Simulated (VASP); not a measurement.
# K2Si3SnO9 (R3) in VASP: electric field gradients with r2SCAN

Aim: the electric field gradients of K2Si3SnO9 with r2SCAN.

Program: VASP 6.6.1. These are calculated values, not measurements. Logs are shortened: lines on timing, memory, paths and dates and some standing lists are left out, and cuts for length are marked.

### Step 1. The cell of the first run

It takes space group R3 (No. 146, trigonal). Conventional cell: a = 10.328 Å, b = 10.328 Å, c = 15.010 Å, α = 90.00°, β = 90.00°, γ = 120.00°. K (site symmetry 1) has 8 O at 2.76 to 3.45 Å and 3 Si at 3.36 to 3.53 Å within 3.6 Å. K (site symmetry 3) has 9 O at 2.91 to 3.32 Å and 1 Sn at 3.71 Å and 3 Si at 3.78 Å within 3.8 Å. Within 2.2 Å of Si (site symmetry 1) lie 4 O at 1.62 to 1.67 Å. Within 2.2 Å of Si (site symmetry 1) lie 4 O at 1.62 to 1.66 Å. Sn (site symmetry 3) has 6 O at 2.08 to 2.09 Å within 2.8 Å. Sn (site symmetry 3) has 6 O at 2.08 to 2.09 Å within 2.8 Å. Within 2.2 Å of O (site symmetry 1) lie 1 Si at 1.63 Å and 1 Sn at 2.08 Å. Within 2.2 Å of O (site symmetry 1) lie 1 Si at 1.62 Å and 1 Sn at 2.09 Å.

### Step 2. Electric field gradients, r2SCAN

File POSCAR:

```
K2Si3SnO9
1.0
    5.1641547109      2.9815261125      5.0034116220
   -5.1641547109      2.9815261125      5.0034116220
    0.0000000000     -5.9630522250      5.0034116220
K Si Sn O
4 6 2 18
Direct
    0.2266610000      0.7718250000      0.0101790000
    0.5016630000      0.5016630000      0.5016630000
    0.0101790000      0.2266610000      0.7718250000
    0.7718250000      0.0101790000      0.2266610000
    0.9821410000      0.5551300000      0.4511570000
    0.4511570000      0.9821410000      0.5551300000
    0.1045890000      0.8986970000      0.4874930000
    0.8986970000      0.4874930000      0.1045890000
    0.5551300000      0.4511570000      0.9821410000
    0.4874930000      0.1045890000      0.8986970000
    0.2543940000      0.2543940000      0.2543940000
    0.7735120000      0.7735120000      0.7735120000
    0.6773810000      0.9914630000      0.8997980000
    0.6434830000      0.8754350000      0.5570550000
    0.3649700000      0.0781170000      0.0816490000
    0.4100770000      0.4514820000      0.1510410000
    0.3132320000      0.8470550000      0.5173750000
    0.5570550000      0.6434830000      0.8754350000
    0.8997980000      0.6773810000      0.9914630000
    0.0816490000      0.3649700000      0.0781170000
    0.0781170000      0.0816490000      0.3649700000
    0.9914630000      0.8997980000      0.6773810000
    0.3768510000      0.0478930000      0.7488990000
    0.4514820000      0.1510410000      0.4100770000
    0.8754350000      0.5570550000      0.6434830000
    0.7488990000      0.3768510000      0.0478930000
    0.1510410000      0.4100770000      0.4514820000
    0.8470550000      0.5173750000      0.3132320000
    0.5173750000      0.3132320000      0.8470550000
    0.0478930000      0.7488990000      0.3768510000
```

File INCAR.step1:

```
PREC = Accurate
ENCUT = 520
ISMEAR = -1
SIGMA = 0.02
LREAL = Auto
LASPH = T
NELM = 100
NBANDS = 119
GGA = PE
ALGO = Normal
EDIFF = 1E-4
LWAVE = T
LCHARG = F
```

File INCAR.step2:

```
PREC = Accurate
ENCUT = 520
EDIFF = 1E-8
ISMEAR = -1
SIGMA = 0.02
LREAL = Auto
LASPH = T
NELM = 100
ALGO = Normal
ISIF = 2
LWAVE = F
LCHARG = F
METAGGA = R2SCAN
LMIXTAU = T
LEFG = T
NBANDS = 119
ISTART = 1
```

File KPOINTS:

```
regular mesh
0
Gamma
  3 3 3
```

Potentials or basis: VASP PAW PBE potentials, release 64 (K_sv, Si, Sn_d, O).

The run is started by

```bash
> cat potpaw_PBE.64/K_sv/POTCAR potpaw_PBE.64/Si/POTCAR potpaw_PBE.64/Sn_d/POTCAR potpaw_PBE.64/O/POTCAR > POTCAR
> cp INCAR.step1 INCAR
> mpirun -np 1 vasp_std > vasp.out
> cp INCAR.step2 INCAR
> mpirun -np 1 vasp_std > vasp.out
```

OUTCAR:

```text
PREC = Accurate
   ENCUT = 520
   EDIFF = 1E-8
   ISMEAR = -1
   LREAL = Auto
   LASPH = T
   NELM = 100
   ISIF = 2
   METAGGA = R2SCAN
   ISTART = 1

 ion  position               nearest neighbor table
   1  0.227  0.772  0.010-  19 2.76  18 2.78  15 2.87  16 2.89   9 3.36  10 3.45
   2  0.502  0.502  0.502-  11 3.71
   3  0.010  0.227  0.772-  22 2.76  25 2.78  20 2.87  27 2.89   5 3.36   8 3.45
   4  0.772  0.010  0.227-  13 2.76  14 2.78  21 2.87  24 2.89   6 3.36   7 3.45
   5  0.982  0.555  0.451-  25 1.62  27 1.63  28 1.66  30 1.67   8 2.97   7 3.00  12 3.35  11 3.35
                             3 3.36
   6  0.451  0.982  0.555-  14 1.62  24 1.63  17 1.66  23 1.67   7 2.97  10 3.00  12 3.35  11 3.35
                             4 3.36
   7  0.105  0.899  0.487-  21 1.62  22 1.63  30 1.66  17 1.66   6 2.97   5 3.00  12 3.35  11 3.37
                             4 3.45
   8  0.899  0.487  0.105-  20 1.62  19 1.63  26 1.66  28 1.66   5 2.97   9 3.00  12 3.35  11 3.37
                             3 3.45
   9  0.555  0.451  0.982-  18 1.62  16 1.63  29 1.66  26 1.67  10 2.97   8 3.00  12 3.35  11 3.35
                             1 3.36
  10  0.487  0.105  0.899-  15 1.62  13 1.63  23 1.66  29 1.66   9 2.97   6 3.00  12 3.35  11 3.37
                             1 3.45
  11  0.254  0.254  0.254-  15 2.08  20 2.08  21 2.08  24 2.09  27 2.09  16 2.09   5 3.35   6 3.35
                             9 3.35   8 3.37  10 3.37   7 3.37   2 3.71
  12  0.774  0.774  0.774-  13 2.08  19 2.08  22 2.08  25 2.09  14 2.09  18 2.09   6 3.35   5 3.35
                             9 3.35  10 3.35   8 3.35   7 3.35
  13  0.677  0.991  0.900-  10 1.63  12 2.08   4 2.76
  14  0.643  0.875  0.557-   6 1.62  12 2.09   4 2.78
  15  0.365  0.078  0.082-  10 1.62  11 2.08   1 2.87
  16  0.410  0.451  0.151-   9 1.63  11 2.09   1 2.89
  17  0.313  0.847  0.517-   6 1.66   7 1.66
  18  0.557  0.643  0.875-   9 1.62  12 2.09   1 2.78
  19  0.900  0.677  0.991-   8 1.63  12 2.08   1 2.76
  20  0.082  0.365  0.078-   8 1.62  11 2.08   3 2.87
  21  0.078  0.082  0.365-   7 1.62  11 2.08   4 2.87
  22  0.991  0.900  0.677-   7 1.63  12 2.08   3 2.76
  23  0.377  0.048  0.749-  10 1.66   6 1.67
  24  0.451  0.151  0.410-   6 1.63  11 2.09   4 2.89
  25  0.875  0.557  0.643-   5 1.62  12 2.09   3 2.78
  26  0.749  0.377  0.048-   8 1.66   9 1.67
  27  0.151  0.410  0.451-   5 1.63  11 2.09   3 2.89
  28  0.847  0.517  0.313-   5 1.66   8 1.66
  29  0.517  0.313  0.847-   9 1.66  10 1.66
  30  0.048  0.749  0.377-   7 1.66   5 1.67

  LATTYP: Found a trigonal (rhomboedric) cell.
 ALAT       =     7.7840940190
 COS(alpha) =     0.1197372196

  Lattice vectors:

[... 906 lines left out ...]
  -------------------------------------------------------------------------------------
  Total      -12.6421945    -12.6421945    -12.1768411      0.0000018      0.0000000      0.0000000
  in kB      -43.8205379    -43.8205379    -42.2075241      0.0000061      0.0000000      0.0000000
  external PRESSURE =     -43.2828667 kB  Pullay stress =       0.0000000 kB

 VOLUME and BASIS-vectors are now :
 -----------------------------------------------------------------------------
  energy-cutoff  :      520.00
  volume of cell :      462.23
      direct lattice vectors                 reciprocal lattice vectors
     5.164154711  2.981526113  5.003411622     0.096821267  0.055899784  0.066621209
    -5.164154711  2.981526113  5.003411622    -0.096821267  0.055899784  0.066621209
     0.000000000 -5.963052225  5.003411622     0.000000000 -0.111799569  0.066621209

 POSITION                                       TOTAL-FORCE (eV/Angst)
 -----------------------------------------------------------------------------------
     -2.81531      2.91631      5.04677         0.000069      0.019424     -0.006626
      0.00000      0.00000      7.53008         0.000000      0.000000      0.006161
     -1.11795     -3.89629      5.04677        -0.016856     -0.009652     -0.006626
      3.93326      0.97997      5.04677         0.016787     -0.009771     -0.006626
      2.20515      1.89314      9.94892         0.018861     -0.022184     -0.011584
     -2.74208      0.96315      9.94892         0.009782      0.027426     -0.011584
[... 22 lines left out ...]
      1.05423     -2.57456      8.39403         0.101660     -0.379167      0.173937
     -3.62010      0.12847      5.87222         0.026945     -0.370637      0.148071
 -----------------------------------------------------------------------------------
    total drift:                                0.000000      0.000000      0.042987

  FREE ENERGIE OF THE ION-ELECTRON SYSTEM (eV)
  ---------------------------------------------------
  free  energy   TOTEN  =      -314.3095513285 eV

  energy  without entropy=     -314.3095513285  energy(sigma->0) =     -314.30955133

 Electric field gradients (V/A^2)
---------------------------------------------------------------------
 ion       V_xx      V_yy      V_zz      V_xy      V_xz      V_yz
---------------------------------------------------------------------
   1       2.237     0.946    -3.183    -5.158    -7.993   -12.411
   2       3.691     3.691    -7.381     0.000    -0.000     0.000
   3      -3.198     6.381    -3.183     2.020    14.745    -0.716
   4       5.735    -2.552    -3.183     3.138    -6.752    13.127
   5     -14.084    -1.424    15.509   -13.936     4.116     9.604
   6     -16.658     1.150    15.509    12.450   -10.376    -1.237
[... 22 lines left out ...]
  29     -24.471   -18.426    42.897   -28.464   -48.345     8.937
  30     -37.268    -7.270    44.538   -22.876   -37.373    24.889
---------------------------------------------------------------------

 Electric field gradients after diagonalization (V/A^2)
 (convention: |V_zz| > |V_xx| > |V_yy|)
----------------------------------------------------------------------
 ion       V_xx      V_yy      V_zz     asymmetry (V_yy - V_xx)/ V_zz
----------------------------------------------------------------------
   1      11.717     6.371   -18.088       0.296
   2       3.691     3.691    -7.381       0.000
   3      11.717     6.371   -18.088       0.296
   4      11.717     6.371   -18.088       0.296
   5      19.997     4.967   -24.964       0.602
   6      19.997     4.967   -24.964       0.602
[... 22 lines left out ...]
  29     -61.065   -12.128    73.193       0.669
  30     -55.597   -16.178    71.775       0.549
----------------------------------------------------------------------

           NMR quadrupolar parameters

 Cq : quadrupolar parameter    Cq=e*Q*V_zz/h
 eta: asymmetry parameters     (V_yy - V_xx)/ V_zz
 Q  : nuclear electric quadrupole moment in mb (millibarn)
----------------------------------------------------------------------
 ion       Cq(MHz)       eta       Q (mb)
----------------------------------------------------------------------
   1      -0.044       0.296       1.000
   2      -0.018       0.000       1.000
   3      -0.044       0.296       1.000
   4      -0.044       0.296       1.000
   5      -0.060       0.602       1.000
   6      -0.060       0.602       1.000
[... 22 lines left out ...]
  29       0.177       0.669       1.000
  30       0.174       0.549       1.000
----------------------------------------------------------------------
```

It took 20 min on 1 thread of Intel Xeon 6975P-C (Granite Rapids), shared host; peak memory 0.67 GiB.

Results:

```yaml
Free_energy: -314.3096 eV
Pressure: -4.3 GPa
Largest_force: 0.429 eV/Å
Band_gap_on_the_k_mesh: 4.53 eV (least direct gap 4.58 eV)
Largest_electric_field_gradient_by_atom: K -18.1, -7.4 (each value once); Si -25.0, -24.9 (each value once); Sn +16.5, +12.2; O +76.5, +74.9, +75.0, +73.4, +73.2, +71.8 (each value once) V/Å²
```

Forces in eV/Å, atoms in the order of the input:
```
K    0.000  0.019 -0.007
K    0.000  0.000  0.006
K   -0.017 -0.010 -0.007
K    0.017 -0.010 -0.007
Si   0.019 -0.022 -0.012
Si   0.010  0.027 -0.012
Si  -0.024  0.023 -0.007
Si   0.032  0.009 -0.007
Si  -0.029 -0.005 -0.012
Si  -0.008 -0.033 -0.007
Sn   0.000  0.000  0.058
Sn   0.000  0.000  0.018
O   -0.206  0.010 -0.326
O   -0.238 -0.273  0.087
O   -0.108  0.334  0.176
O    0.287  0.178 -0.261
O   -0.379  0.102  0.174
O    0.355 -0.069  0.087
O    0.095 -0.183 -0.326
O   -0.235 -0.261  0.176
O    0.343 -0.073  0.176
O    0.111  0.174 -0.326
O    0.308  0.209  0.148
O    0.011 -0.338 -0.261
O   -0.118  0.342  0.087
O   -0.334  0.162  0.148
O   -0.298  0.160 -0.261
O    0.278  0.278  0.174
O    0.102 -0.379  0.174
O    0.027 -0.371  0.148
```

Electric field gradients, principal values (V/Å²):
| atom | least | middle | greatest (by size) |
| --- | --- | --- | --- |
| 1 K | 6.371 | 11.717 | -18.088 |
| 2 K | 3.691 | 3.691 | -7.381 |
| 3 K | 6.371 | 11.717 | -18.088 |
| 4 K | 6.371 | 11.717 | -18.088 |
| 5 Si | 4.967 | 19.997 | -24.964 |
| 6 Si | 4.967 | 19.997 | -24.964 |
| 7 Si | 8.606 | 16.317 | -24.923 |
| 8 Si | 8.606 | 16.317 | -24.923 |
| 9 Si | 4.967 | 19.997 | -24.964 |
| 10 Si | 8.606 | 16.317 | -24.923 |
| 11 Sn | -8.247 | -8.247 | 16.494 |
| 12 Sn | -6.104 | -6.104 | 12.208 |
| 13 O | -14.944 | -61.596 | 76.540 |
| 14 O | -16.696 | -58.208 | 74.904 |
| 15 O | -16.349 | -58.626 | 74.975 |
| 16 O | -11.928 | -61.436 | 73.364 |
| 17 O | -12.128 | -61.065 | 73.193 |
| 18 O | -16.696 | -58.208 | 74.904 |
| 19 O | -14.944 | -61.596 | 76.540 |
| 20 O | -16.349 | -58.626 | 74.975 |
| 21 O | -16.349 | -58.626 | 74.975 |
| 22 O | -14.944 | -61.596 | 76.540 |
| 23 O | -16.178 | -55.597 | 71.775 |
| 24 O | -11.928 | -61.436 | 73.364 |
| 25 O | -16.696 | -58.208 | 74.904 |
| 26 O | -16.178 | -55.597 | 71.775 |
| 27 O | -11.928 | -61.436 | 73.364 |
| 28 O | -12.128 | -61.065 | 73.193 |
| 29 O | -12.128 | -61.065 | 73.193 |
| 30 O | -16.178 | -55.597 | 71.775 |

Caveat: the cell stands under tension; without QUAD_EFG the Cq values of the log hold for a quadrupole moment of 1 mb, not for the nuclei; the PAW data sets were made with another functional, which shifts forces and pressure a little; spin-orbit coupling is left out, which moves the levels of the heavy elements; an odd mesh through Γ misses points on the zone boundary, where band edges can lie.
